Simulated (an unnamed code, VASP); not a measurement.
# Cross-check of AlN between VASP and the unnamed code

One calculation is typed for both programs; each brings its own data sets. How far apart do they land? The cell is taken from a series of runs on this material, whose earlier steps may have relaxed, scaled, displaced or heated it; both programs get it as it stands.

Main program and level: unnamed code; plane waves, with VASP 6.6.1 beside it; LDA.

### Step 1. Starting point

Symmetry: P6_3/mmc, No. 194, hexagonal system. Conventional cell: a = 3.312 Å, b = 3.312 Å, c = 4.188 Å, α = 90.00°, β = 90.00°, γ = 120.00°. Nearest to Al lie 5 N at 1.91 to 2.09 Å. Nearest to N lie 5 Al at 1.91 to 2.09 Å. Farther neighbours and most contacts between anions are not listed.

### Step 2. The unnamed code: dielectric response, LDA

The unnamed code runs on its default PAW (the set named soft_2) files.

The response to a field tests empty states and converges slowly with the mesh.

Contents of input.yaml:

```yaml
crystal:
  lattice:
    - [3.3121157418, 0.0, 0.0]
    - [-1.6560578709, 2.8683763727, 0.0]
    - [0.0, 0.0, 4.187563]
  atoms:
    - { symbol: Al, position: [0.3333333333, 0.6666666667, 0.75] }
    - { symbol: Al, position: [0.6666666667, 0.3333333333, 0.25] }
    - { symbol: "N", position: [0.3333333333, 0.6666666667, 0.25] }
    - { symbol: "N", position: [0.6666666667, 0.3333333333, 0.75] }
kpoints:
  mp_grid: { grid: [6, 6, 6] }
hamiltonian:
  xc: lda
scf:
  occupations: { method: fixed }
dielectric: {}
```

Command:

```
$ dft run input.yaml --threads 1 --pin off --max-ram 1382MiB --backend cpu --events-out ev --progress --plain --runs-dir out
```

Numbers of over 12 decimals in the logs are rounded to 6 here.

What it wrote:

```text
Engine: dft, aarch64-unknown-linux-gnu
Pseudopotentials: kind: paw
Pseudopotential: Al, paw, valence charge 3, recommended cutoff 420 eV (normal), Al.paw
Pseudopotential: N, paw, valence charge 5, recommended cutoff 420 eV (normal), N.paw
Functional definition: SPW92
  exchange = slater_x
  correlation = pw_c
Crystal: 4 atoms, lattice volume = 39.784 Å³
Basis set: ecut = 420 eV, 769 PW (Γ), exchange–correlation on 48×48×60 points (8 copies of the dense FFT grid, shifted against one another)
Bands: 12, of which v1, the nominal top of the filled ones, is band 8 counted from 1 (7 counted from 0)
Symmetry: 24 space group operations
k-points: 68 of 216 (irreducible under 2 space group operations, time reversal used)
Non-local potential: Al, projectors of the file, l = 0: 2, l = 1: 2, l = 2: 1
Non-local potential: N, projectors of the file, l = 0: 2, l = 1: 2, l = 2: 1
PAW form: soft (Blöchl's): semilocal exchange-correlation on the pseudo side does not see the compensation charge
PAW frozen core: Al, regenerated for the run's functional, and the local potential with it (the file was generated under x = pbe(κ = 0.804, μ = 0.219515), c = pbe(β = 0.066725))
PAW frozen core: N, regenerated for the run's functional, and the local potential with it (the file was generated under x = pbe(κ = 0.804, μ = 0.219515), c = pbe(β = 0.066725))
PAW one-centre angular grid: Al, 110 points (default); XC on 64 Gauss nodes
PAW one-centre angular grid: N, 110 points (default); XC on 64 Gauss nodes
Initial density: superposition of atomic densities (neutral atoms: chi_scale 0, normalization atom), corrected by the library's trained network
Initial wavefunctions: pseudopotential atomic-orbital guess
Functional: x = slater, c = lda
SCF iter   1: F=—  HF=-1779.313766 eV  |F-HF|=—  |Δ(HF+E_count)|=         —  Δρ=7.17e-3  dr2=2.23e-2  ethr=1.77e-3  ⟨swp⟩=5.0  Hψ=4529  notcnv=0  defer=125
preconditioner: auto → none  [insulator: Δε(μ)=3.207 eV  Ē_g=13.273 eV  n_scr=8 (ndim 8)  ℏωp=23.5 eV  f_vac=0.000  ε∞_Penn≈4.1]
SCF iter   2: F=—  HF=-1779.307706 eV  |F-HF|=—  |Δ(HF+E_count)|=   6.06e-3  Δρ=3.94e-3  dr2=3.18e-3  ethr=1.39e-4  ⟨swp⟩=2.7  Hψ=1930  notcnv=0  defer=136
SCF iter   3: F=—  HF=-1779.306684 eV  |F-HF|=—  |Δ(HF+E_count)|=   1.02e-3  Δρ=1.33e-3  dr2=3.36e-4  ethr=1.98e-5  ⟨swp⟩=2.0  Hψ=1380  notcnv=0  defer=134
SCF iter   4: F=—  HF=-1779.306540 eV  |F-HF|=—  |Δ(HF+E_count)|=   1.44e-4  Δρ=1.81e-4  dr2=5.90e-6  ethr=2.10e-6  ⟨swp⟩=2.4  Hψ=1221  notcnv=0  defer=114
SCF iter   5: F=—  HF=-1779.306538 eV  |F-HF|=—  |Δ(HF+E_count)|=   2.89e-6  Δρ=6.99e-6  dr2=6.51e-9  ethr=3.69e-8  ⟨swp⟩=2.0  Hψ=1309  notcnv=0
SCF iter   6: F=—  HF=-1779.306537 eV  |F-HF|=—  |Δ(HF+E_count)|=   7.06e-7  Δρ=8.38e-7  dr2=1.11e-10  ethr=4.07e-11  ⟨swp⟩=1.9  Hψ=1114  notcnv=0
SCF iter   7: F=-1779.306537 eV  HF=-1779.306537 eV  |F-HF|=1.14e-12  |Δ(HF+E_count)|=  4.46e-11  Δρ=5.76e-8  dr2=5.48e-13  ethr=1.00e-12  ⟨swp⟩=2.8  Hψ=2670  notcnv=0
SCF 1 converged in 7 iterations: F = -1779.306537 eV  dr2 = 5.48e-13
  greatest PAW one-centre occupation: 0.781 electrons in one spin orbital (limit 2), on the N atom at site 3 (counted from 0), in its partial waves of l = 0
DFPT response loops at Γ: preconditioner auto → none (the input reference at scf.mixing.eps_inf says where Resta's filter doesn't serve); β = 0.50; Broyden in place of MSR1
── the response to a field inside a basis, on 6×6×6 k-points: an SCF that follows is theirs, and a resumed run solves both again ──
Bands: 9, of which v1, the nominal top of the filled ones, is band 8 counted from 1 (7 counted from 0)
k-points: 36 of 216 (irreducible under 8 space group operations)
Initial density: handed on by an earlier stage of this run
Initial wavefunctions: pseudopotential atomic-orbital guess (no wavefunctions were taken with the density)
Eigensolver: Dense (36 Hₖ)
SCF iter   1: F=—  HF=-1779.312701 eV  |F-HF|=—  |Δ(HF+E_count)|=         —  Δρ=5.82e-4  dr2=1.91e-5  ethr=1.00e-1
preconditioner: auto → none  [insulator: Δε(μ)=4.033 eV  Ē_g=11.402 eV  n_scr=8 (ndim 8)  ℏωp=23.5 eV  f_vac=0.000  ε∞_Penn≈5.3]
SCF iter   2: F=—  HF=-1779.312701 eV  |F-HF|=—  |Δ(HF+E_count)|=   4.29e-7  Δρ=2.76e-4  dr2=5.34e-6  ethr=1.19e-7
SCF iter   3: F=—  HF=-1779.312702 eV  |F-HF|=—  |Δ(HF+E_count)|=   1.24e-6  Δρ=1.01e-4  dr2=1.59e-6  ethr=3.34e-8
SCF iter   4: F=-1779.312702 eV  HF=-1779.312702 eV  |F-HF|=5.48e-10  |Δ(HF+E_count)|=   3.24e-7  Δρ=7.83e-6  dr2=6.91e-9  ethr=9.92e-9
SCF 1 converged in 4 iterations: F = -1779.312702 eV  dr2 = 6.91e-9
  greatest PAW one-centre occupation: 0.780 electrons in one spin orbital (limit 2), on the N atom at site 3 (counted from 0), in its partial waves of l = 0
DFPT response loops at Γ: mixed as the last ones told, above
SCF converged after 7 iterations
Free energy (F): -1779.306537 eV
Harris-Foulkes:  -1779.306537 eV  (|F-HF|=1.14e-12)
Internal energy: -1779.306537 eV  (E = F + TS)
E sigma→0 (E₀):  -1779.306537 eV
Fermi energy:    8.701279 eV
--- Per-component energies (eV) ---
  E_band       = 36.394615
  E_kinetic    = 319.198945
  E_local      = -435.594272  (includes V_loc(G=0)·N_el)
  E_nonlocal   = 113.320209
  E_hartree    = 152.100342
  E_xc         = -201.802687
  E_vxc        = -216.089213  (∫ρ·V_xc dr)
  E_paw        = -1123.266098  (= ΣΔE_a)
  E_vpaw       = -48.641932  (= ΣTr[D̂ρ^β])
  E_aug_tail   = 0.000183  (compensation charges beyond the density's cutoff)
  E_ewald      = -603.534681
  E_core_change = 0.271521  (= ΣΔE_core)
  E_smearing   = -0.000000  (= −TS)
  E_closure    = -0.000000  (closes the sum)
  Σ components = -1779.306537   (vs F -1779.306537, Δ=0.00e0)
--- Band table (eV; the first three rows and the last of 68) ---
  k-point 0: bands = [... 4 lower, 5.4317, 7.0917, 7.0917, 8.7013, 11.9772, 12.9539, 16.7629, 16.7629]
  k-point 1: bands = [... 4 lower, 5.5319, 6.9726, 6.9726, 7.9862, 12.5631, 13.2605, 16.5898, 16.5898]
  k-point 2: bands = [... 4 lower, 5.8154, 6.5652, 6.6496, 6.6496, 13.5886, 13.9739, 16.5332, 16.5332]
  k-point 67: bands = [... 4 lower, 3.9571, 5.1654, 6.2773, 6.8944, 13.8240, 14.6777, 16.6081, 17.2750]
--- Dielectric response (ions clamped): 3 representative field directions + reference, inside a basis on a mesh of 216 k-points (Σ response iterations 12) ---
  ε∞ (high-frequency dielectric tensor):
        4.510899     0.000000     0.000000
        0.000000     4.510899     0.000000
        0.000000     0.000000     4.990415
  Born effective charges Z* (e; rows j = field, columns β = displacement):
    site 0:
         2.54147    0.00000    0.00000
        -0.00000    2.54147    0.00000
         0.00000    0.00000    3.15814
    site 1:
         2.54147    0.00000    0.00000
        -0.00000    2.54147    0.00000
         0.00000    0.00000    3.15814
    site 2:
        -2.54147   -0.00000   -0.00000
         0.00000   -2.54147   -0.00000
        -0.00000   -0.00000   -3.15814
    site 3:
        -2.54147   -0.00000   -0.00000
        -0.00000   -2.54147   -0.00000
        -0.00000   -0.00000   -3.15814
  Z* charge neutrality: 4.025e-3 e pre-enforcement
  solved inside a basis spanned on kpoints, on 6×6×6 k-points, its susceptibility summed on 12×12×8: ε∞ is read to err by 1.7e-2, Z* by 1.6e-2 e (field_mesh: kpoints solves on kpoints); Z* is corrected for what the basis lacks
```

The job ended after 38 s (1 thread of Arm Neoverse V1, shared host; peak memory 0.39 GiB).

Reading the cycles: dr2 is the Hartree energy of the density residual (eV), the measure of convergence; HF is the Harris–Foulkes estimate of the energy, which meets the free energy F at convergence.

(Part 1 of 2 ends here.)

[Lines on the potential files, build, host, timing and source positions are cut from VASP's logs without a mark.]

[Logs are printed without paths, hosts, clocks, repeated set-up lines and the standing remarks that a program may print on its own settings, such as how far it seeks lower states.]

[Hosts, paths, dates, database ids (printed as entryN), source tags and the programs' standing remarks are cut or masked in the printed files.]

[VASP runs that did not converge can be left out without a line of their own.]
